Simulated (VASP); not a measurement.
# MnPt3 (Pm-3m) in VASP: further runs

MnPt3 is run at these levels: PBEsol; tasks: single point.

Everything below comes from runs of VASP 6.6.1. Logs are shortened: lines on timing, memory, paths and dates and some standing lists are left out, and cuts for length are marked.

### 1 The cell of the first run

The structure is cubic, space group Pm-3m (No. 221). The conventional cell has a = 3.794 Å, b = 3.794 Å, c = 3.794 Å, α = 90.00°, β = 90.00°, γ = 90.00°. Within 3.5 Å of Mn (site symmetry m-3m) lie 12 Pt at 2.68 Å. Pt (site symmetry 4/mmm) has 4 Mn at 2.68 Å and 8 Pt at 2.68 Å within 3.5 Å.

### 2 Single point, PBEsol, collinear spin, ferromagnetic start (13.65 Å³/atom)

The input, INCAR:

```
  PREC = Accurate
  ENCUT = 520
  EDIFF = 1E-6
  ISMEAR = 0
  SIGMA = 0.1
  LREAL = False
  LASPH = True
  NELM = 150
  ALGO = Normal
  ISIF = 2
  LWAVE = False
  LCHARG = True
  ISPIN = 2
  MAGMOM = 4.07 0.17 0.17 0.17
  LORBIT = 11
  LMAXMIX = 4
  GGA = PS
  LELF = True
  LVHAR = True
  NBANDS = 34
```

The input, KPOINTS:

```
regular mesh
0
Gamma
  12 12 12
```

The input, POSCAR:

```
MnPt3
1.0
    3.7940068289      0.0000000000      0.0000000000
    0.0000000000      3.7940068289      0.0000000000
    0.0000000000      0.0000000000      3.7940068289
Mn Pt
1 3
Direct
    0.0000000000      0.0000000000      0.0000000000
    0.0000000000      0.5000000000      0.5000000000
    0.5000000000      0.0000000000      0.5000000000
    0.5000000000      0.5000000000      0.0000000000
```

Potentials or basis: VASP PAW PBE potentials, release 64 (Mn_pv, Pt).

On the command line:

```
$ cat potpaw_PBE.64/Mn_pv/POTCAR potpaw_PBE.64/Pt/POTCAR > POTCAR
$ mpirun -np 1 vasp_std > vasp.out
```

OUTCAR:

```text
PREC = Accurate
   ENCUT = 520
   EDIFF = 1E-6
   ISMEAR = 0
   LREAL = False
   LASPH = True
   NELM = 150
   ISIF = 2
   ISPIN = 2
   LORBIT = 11
   GGA = PS

 ion  position               nearest neighbor table
   1  0.000  0.000  0.000-   2 2.68   3 2.68   4 2.68   2 2.68   3 2.68   2 2.68   4 2.68   2 2.68
                             3 2.68   4 2.68   3 2.68   4 2.68
   2  0.000  0.500  0.500-   1 2.68   3 2.68   4 2.68   1 2.68   4 2.68   1 2.68   3 2.68   1 2.68
                             3 2.68   4 2.68   4 2.68   3 2.68
   3  0.500  0.000  0.500-   1 2.68   2 2.68   4 2.68   1 2.68   4 2.68   2 2.68   4 2.68   4 2.68
                             1 2.68   2 2.68   1 2.68   2 2.68
   4  0.500  0.500  0.000-   1 2.68   2 2.68   3 2.68   2 2.68   3 2.68   1 2.68   3 2.68   3 2.68
                             1 2.68   2 2.68   2 2.68   1 2.68

  LATTYP: Found a simple cubic cell.
 ALAT       =     3.7940068289

  Lattice vectors:

 A1 = (   3.7940068289,   0.0000000000,   0.0000000000)
 A2 = (   0.0000000000,   3.7940068289,   0.0000000000)
 A3 = (   0.0000000000,   0.0000000000,   3.7940068289)

Analysis of symmetry for initial positions (statically):
=====================================================================
 Subroutine PRICEL returns:
 Original cell was already a primitive cell.

 Routine SETGRP: Setting up the symmetry group for a
 simple cubic supercell.

 Subroutine GETGRP returns: Found 48 space group operations
 (whereof 48 operations were pure point group operations)
 out of a pool of 48 trial point group operations.

The static configuration has the point symmetry O_h .

Analysis of symmetry for dynamics (positions and initial velocities):
=====================================================================
 Subroutine PRICEL returns:
 Original cell was already a primitive cell.

 Routine SETGRP: Setting up the symmetry group for a
 simple cubic supercell.

 Subroutine GETGRP returns: Found 48 space group operations
 (whereof 48 operations were pure point group operations)
 out of a pool of 48 trial point group operations.

The dynamic configuration has the point symmetry O_h .

Analysis of structural, dynamic, and magnetic symmetry:
=====================================================================
 Subroutine PRICEL returns:
 Original cell was already a primitive cell.

 Routine SETGRP: Setting up the symmetry group for a
 simple cubic supercell.

 Subroutine GETGRP returns: Found 48 space group operations
 (whereof 48 operations were pure point group operations)
 out of a pool of 48 trial point group operations.

The overall configuration has the point symmetry O_h .

 Subroutine INISYM returns: Found 48 space group operations
 (whereof 48 operations are pure point group operations),
 and found     1 'primitive' translations

----------------------------------------------------------------------------------------

                                     Primitive cell

  volume of cell :      54.6128

  direct lattice vectors                    reciprocal lattice vectors
     3.794006829  0.000000000  0.000000000     0.263573590  0.000000000  0.000000000
     0.000000000  3.794006829  0.000000000     0.000000000  0.263573590  0.000000000
     0.000000000  0.000000000  3.794006829     0.000000000  0.000000000  0.263573590

  length of vectors
     3.794006829  3.794006829  3.794006829     0.263573590  0.263573590  0.263573590

  position of ions in fractional coordinates (direct lattice)
     0.000000000  0.000000000  0.000000000
     0.000000000  0.500000000  0.500000000
     0.500000000  0.000000000  0.500000000
     0.500000000  0.500000000  0.000000000

  ion indices of the primitive-cell ions
   primitive index   ion index
                 1           1
                 2           2
                 3           3
                 4           4

----------------------------------------------------------------------------------------

 KPOINTS: regular mesh

Automatic generation of k-mesh.
 Grid dimensions read from file:
 generate k-points for:   12   12   12

 Generating k-lattice:

  Cartesian coordinates                     Fractional coordinates (reciprocal lattice)
     0.021964466  0.000000000  0.000000000     0.083333333  0.000000000  0.000000000
     0.000000000  0.021964466  0.000000000     0.000000000  0.083333333  0.000000000
     0.000000000  0.000000000  0.021964466     0.000000000  0.000000000  0.083333333

  Length of vectors
     0.021964466  0.021964466  0.021964466

  Shift w.r.t. Gamma in fractional coordinates (k-lattice)
     0.000000000  0.000000000  0.000000000

 Subroutine IBZKPT returns following result:
 ===========================================

 Found     84 irreducible k-points:

 Following reciprocal coordinates:
            Coordinates               Weight
  0.000000  0.000000  0.000000      1.000000
  0.083333  0.000000  0.000000      6.000000
  0.166667  0.000000  0.000000      6.000000
  0.250000  0.000000  0.000000      6.000000
  0.333333  0.000000  0.000000      6.000000
  0.416667  0.000000  0.000000      6.000000
[... 16 lines left out ...]
  0.333333  0.333333  0.000000     12.000000
  0.416667  0.333333  0.000000     24.000000
 [... further k-points ...]
   k-points           NKPTS =     84   k-points in BZ     NKDIM =     84   number of bands    NBANDS=     34
   number of dos      NEDOS =    301   number of ions     NIONS =      4
   total plane-waves  NPLWV =  21952
   dimension x,y,z NGX =    28 NGY =   28 NGZ =   28
   dimension x,y,z NGXF=    56 NGYF=   56 NGZF=   56
   ions per type =               1   3
   NGX,Y,Z   is equivalent  to a cutoff of  12.27, 12.27, 12.27 a.u.
   NGXF,Y,Z  is equivalent  to a cutoff of  24.54, 24.54, 24.54 a.u.
 SYSTEM =  unknown system
   PREC   = accura    normal or accurate (medium, high low for compatibility)
   ISTART =      0    job   : 0-new  1-cont  2-samecut
   ICHARG =      2    charge: 1-file 2-atom 10-const
   ISPIN  =      2    spin polarized calculation?
   LNONCOLLINEAR =      F non collinear calculations
   LSORBIT =      F    spin-orbit coupling
   LASPH  =      T    aspherical Exc in radial PAW
   ENCUT  =  520.0 eV  38.22 Ry    6.18 a.u.   7.05  7.05  7.05*2*pi/ulx,y,z
   NELM   =    150;   NELMIN=  2; NELMDL= -5     # of ELM steps
   EDIFF  = 0.1E-05   stopping-criterion for ELM
   LREAL  =      F    real-space projection
   EDIFFG = 0.1E-04   stopping-criterion for IOM
   NSW    =      0    number of steps for IOM
   IBRION =     -1    ionic relax: 0-MD 1-quasi-New 2-CG
   NFREE  =      0    steps in history (QN), initial steepest desc. (CG)
   ISIF   =      2    stress and relaxation
   ISYM   =      2    0-nonsym 1-usesym 2-fastsym
   POTIM  = 0.5000    time-step for ionic-motion
   TEBEG  =    0.0;   TEEND  =   0.0 temperature during run
   PSTRESS=    0.0 pullay stress
   NELECT =      43.0000    total number of electrons
   NUPDOWN=      -1.0000    fix difference up-down
   EMIN   =  10.00;   EMAX   =-10.00  energy-range for DOS
   EFERMI =   0.00;   METHOD = LEGACY
   ISMEAR =     0;   SIGMA  =   0.10  broadening in eV -4-tet -1-fermi 0-gaus
   EFERMI_NEDOS =   21; number of points for ismear=-14 and -15
   IALGO  =     38    algorithm
   IMIX   =      4    mixing-type and parameters
     AMIX     =   0.40;   BMIX     =  1.00
     AMIX_MAG =   1.60;   BMIX_MAG =  1.00
  volume/ion in A,a.u.               =      13.65        92.14
  Fermi-wavevector in a.u.,A,eV,Ry     =   1.511702  2.856703 31.092621  2.285243
  Thomas-Fermi vector in A             =   2.621724
   LORBIT       =     11    0 simple, 1 ext, 2 COOP (PROOUT), +10 PAW based schemes
   GGA     = PS    functional components
   LHFCALC =     F    Hartree Fock is set to
   AEXX    =    0.0000 exact exchange contribution
   IVDW    =     0    specifies the selected vdW correction
   LEPSILON=     F    determine dielectric tensor
   LRPA    =     F    only Hartree local field effects (RPA)
 spin polarized calculation
 Gauss-broadening in eV      SIGMA  =   0.10
  energy-cutoff  :      520.00
  volume of cell :       54.61
 maximum number of plane-waves:      1492
   NGX = 15   NGY = 15   NGZ = 15

 number of electron      43.0000011 magnetization       4.1286609

 Free energy of the ion-electron system (eV)
  ---------------------------------------------------
  ext. energy  EPLUGINS =         0.00000000
  ---------------------------------------------------
  free energy    TOTEN  =       -31.67904056 eV

  energy without entropy =      -31.66384558  energy(sigma->0) =      -31.67144307

 E-fermi :  11.7619     XC(G=0): -13.8463

 val. band max:       11.7563272627   @ k =   0.0833   0.0833   0.0833
 cond. band min:      11.7727849614   @ k =   0.4167   0.1667   0.0833
 fundamental gap:      0.0164576987
 Fermi energy:        11.7619197137

 spin component 1

 k-point     1 :       0.0000    0.0000    0.0000
  band No.  band energies     occupation
      1     -37.8497      1.00000
      2     -37.8497      1.00000
      3     -37.8497      1.00000
      4       1.0774      1.00000
      5       3.8357      1.00000
      6       4.5742      1.00000
[... 25 lines left out ...]
     32      23.0576      0.00000
     33      23.0576      0.00000

 k-point     2 :       0.0833    0.0000    0.0000
  band No.  band energies     occupation
      1     -37.8501      1.00000
      2     -37.8498      1.00000
      3     -37.8498      1.00000
      4       1.1753      1.00000
      5       3.9016      1.00000
      6       4.6063      1.00000
[... 25 lines left out ...]
     32      23.1358      0.00000
     33      23.5014      0.00000
[... 754 lines left out ...]
     32      24.1976      0.00000
     33      25.0045      0.00000

 k-point    24 :       0.4167    0.3333    0.0000
  band No.  band energies     occupation
      1     -37.8535      1.00000
      2     -37.8526      1.00000
      3     -37.8513      1.00000
      4       4.2369      1.00000
      5       5.4018      1.00000
      6       5.8190      1.00000
[... 25 lines left out ...]
     32      23.9599      0.00000
     33      25.5453      0.00000

 [... further k-points ...]

 spin component 2

 k-point     1 :       0.0000    0.0000    0.0000
  band No.  band energies     occupation
      1     -34.0420      1.00000
      2     -34.0420      1.00000
      3     -34.0420      1.00000
      4       1.2178      1.00000
      5       3.9889      1.00000
      6       4.9457      1.00000
[... 25 lines left out ...]
     32      23.5202      0.00000
     33      23.9434      0.00000

 k-point     2 :       0.0833    0.0000    0.0000
  band No.  band energies     occupation
      1     -34.0425      1.00000
      2     -34.0421      1.00000
      3     -34.0421      1.00000
      4       1.3156      1.00000
      5       4.0548      1.00000
      6       4.9702      1.00000
[... 25 lines left out ...]
     32      23.5868      0.00000
     33      24.1899      0.00000
[... 754 lines left out ...]
     32      24.6907      0.00000
     33      25.4839      0.00000

 k-point    24 :       0.4167    0.3333    0.0000
  band No.  band energies     occupation
      1     -34.0472      1.00000
      2     -34.0460      1.00000
      3     -34.0441      1.00000
      4       4.3549      1.00000
      5       5.5742      1.00000
      6       6.0512      1.00000
[... 25 lines left out ...]
     32      24.3365      0.00000
     33      25.9571      0.00000

 [... further k-points ...]

 [bands above 33 left out]

------------------------ aborting loop because EDIFF is reached ----------------------------------------

  FORCE on cell =-STRESS in cart. coord.  units (eV):
  Direction    XX          YY          ZZ          XY          YZ          ZX
  --------------------------------------------------------------------------------------
  -------------------------------------------------------------------------------------
  Total        6.1441255      6.1441255      6.1441255     -0.0000000      0.0000000     -0.0000000
  in kB      180.2504403    180.2504403    180.2504403     -0.0000000      0.0000000     -0.0000000
  external PRESSURE =     180.2504403 kB  Pullay stress =       0.0000000 kB

 VOLUME and BASIS-vectors are now :
 -----------------------------------------------------------------------------
  energy-cutoff  :      520.00
  volume of cell :       54.61
      direct lattice vectors                 reciprocal lattice vectors
     3.794006829  0.000000000  0.000000000     0.263573590  0.000000000  0.000000000
     0.000000000  3.794006829  0.000000000     0.000000000  0.263573590  0.000000000
     0.000000000  0.000000000  3.794006829     0.000000000  0.000000000  0.263573590

 POSITION                                       TOTAL-FORCE (eV/Angst)
 -----------------------------------------------------------------------------------
      0.00000      0.00000      0.00000         0.000000      0.000000      0.000000
      0.00000      1.89700      1.89700         0.000000      0.000000      0.000000
      1.89700      0.00000      1.89700         0.000000      0.000000      0.000000
      1.89700      1.89700      0.00000         0.000000      0.000000      0.000000
 -----------------------------------------------------------------------------------
    total drift:                               -0.000000      0.000000      0.000000

  FREE ENERGIE OF THE ION-ELECTRON SYSTEM (eV)
  ---------------------------------------------------
  free  energy   TOTEN  =       -31.6790405596 eV

  energy  without entropy=      -31.6638455835  energy(sigma->0) =      -31.67144307

 total charge

# of ion       s       p       d       tot
------------------------------------------
    1        0.318   6.295   5.018  11.631
    2        0.713   0.738   8.103   9.554
    3        0.713   0.738   8.103   9.554
    4        0.713   0.738   8.103   9.554
--------------------------------------------------
tot          2.457   8.509  29.327  40.294

 magnetization (x)

# of ion       s       p       d       tot
------------------------------------------
    1        0.015   0.034   3.542   3.590
    2       -0.017  -0.031   0.181   0.133
    3       -0.017  -0.031   0.181   0.133
    4       -0.017  -0.031   0.181   0.133
--------------------------------------------------
tot         -0.037  -0.058   4.085   3.990
```

Wall time 2 min (1 thread of Intel Xeon 6975P-C (Granite Rapids), shared host); peak memory 0.34 GiB.

Results:

```yaml
Free_energy: -31.6790 eV
Pressure: 18.0 GPa
Net_moment: 4.13 μB per cell
Site_moments: Mn +3.59; Pt +0.13 μB
Valence_electrons_inside_the_program's_atomic_spheres: Mn 11.63; Pt 9.55
```

Caveat: the cell stands under pressure; the PAW data sets were made with another functional, which shifts forces and pressure a little; spin-orbit coupling is left out, which moves the levels of the heavy elements.

### 3 Single point, PBEsol, collinear spin, ferromagnetic start (14.09 Å³/atom)

This run uses another cell than the first one, of 14.09 Å³/atom.

The input, INCAR:

```
SYSTEM = MnPt3
PREC = Accurate ; ENCUT = 520
EDIFF = 1E-7 ; ISMEAR = 0
SIGMA = 0.1 ; LREAL = .False.
LASPH = .True. ; NELM = 150
ALGO = Fast ; ISIF = 2
LWAVE = .False. ; LCHARG = .True.
ISPIN = 2 ; MAGMOM = 4.07 0.17 0.17 0.17
LORBIT = 11 ; LMAXMIX = 4
GGA = PS ; LELF = .True.
LVHAR = .True. ; NBANDS = 34
```

The input, KPOINTS:

```
Automatic mesh
0
Gamma
  12 12 12
  0 0 0
```

The input, POSCAR:

```
MnPt3
1.0
    3.8339466780      0.0000000000      0.0000000000
    0.0000000000      3.8339466780      0.0000000000
    0.0000000000      0.0000000000      3.8339466780
Mn Pt
1 3
Direct
    0.0000000000      0.0000000000      0.0000000000
    0.0000000000      0.5000000000      0.5000000000
    0.5000000000      0.0000000000      0.5000000000
    0.5000000000      0.5000000000      0.0000000000
```

Potentials or basis: VASP PAW PBE potentials, release 64 (Mn_pv, Pt).

On the command line:

```
$ cat potpaw_PBE.64/Mn_pv/POTCAR potpaw_PBE.64/Pt/POTCAR > POTCAR
$ mpirun -np 1 vasp_std > vasp.out
```

Wall time 2.6 min (1 thread of Intel Xeon 6975P-C (Granite Rapids), shared host); peak memory 0.36 GiB.

The run converged. Its results:

```yaml
Free_energy: -31.8208 eV
Pressure: 8.1 GPa
Net_moment: 4.16 μB per cell
Site_moments: Mn +3.65; Pt +0.13 μB
Valence_electrons_inside_the_program's_atomic_spheres: Mn 11.57; Pt 9.46
```

Levels at points of the mesh, in eV from the Fermi level:
Spin up:
```csv
k point,band 21,band 22,band 23,band 24,band 25,band 26
"(0.00, 0.00, 0.00)",0.13,0.63,0.63,0.63,1.66,1.66
"(0.50, 0.00, 0.00)",-1.83,-1.12,-0.84,-0.11,0.64,7.79
"(0.50, 0.50, 0.00)",-1.67,-1.67,-1.67,0.85,1.67,2.09
"(0.50, 0.50, 0.50)",-0.38,-0.38,-0.33,-0.33,0.14,0.14
```
Spin down:
| k point | band 15 | band 16 | band 17 | band 18 | band 19 | band 20 | band 21 | band 22 | band 23 | band 24 |
| --- | --- | --- | --- | --- | --- | --- | --- | --- | --- | --- |
| (0.00, 0.00, 0.00) | -1.01 | 0.27 | 0.77 | 0.77 | 0.77 | 1.89 | 1.89 | 1.89 | 2.19 | 2.19 |
| (0.50, 0.00, 0.00) | -2.72 | -2.12 | -2.12 | -1.97 | -0.72 | 0.78 | 0.79 | 0.79 | 1.35 | 1.69 |
| (0.50, 0.50, 0.00) | -2.64 | -2.64 | -2.64 | -1.76 | -1.56 | -1.43 | 1.14 | 1.14 | 1.38 | 2.26 |
| (0.50, 0.50, 0.50) | -2.19 | -0.62 | -0.50 | -0.50 | -0.50 | 0.28 | 0.28 | 0.28 | 1.95 | 1.95 |

Caveat: the cell stands under pressure; the PAW data sets were made with another functional, which shifts forces and pressure a little; spin-orbit coupling is left out, which moves the levels of the heavy elements.

(Continued in part 2 of 2.)
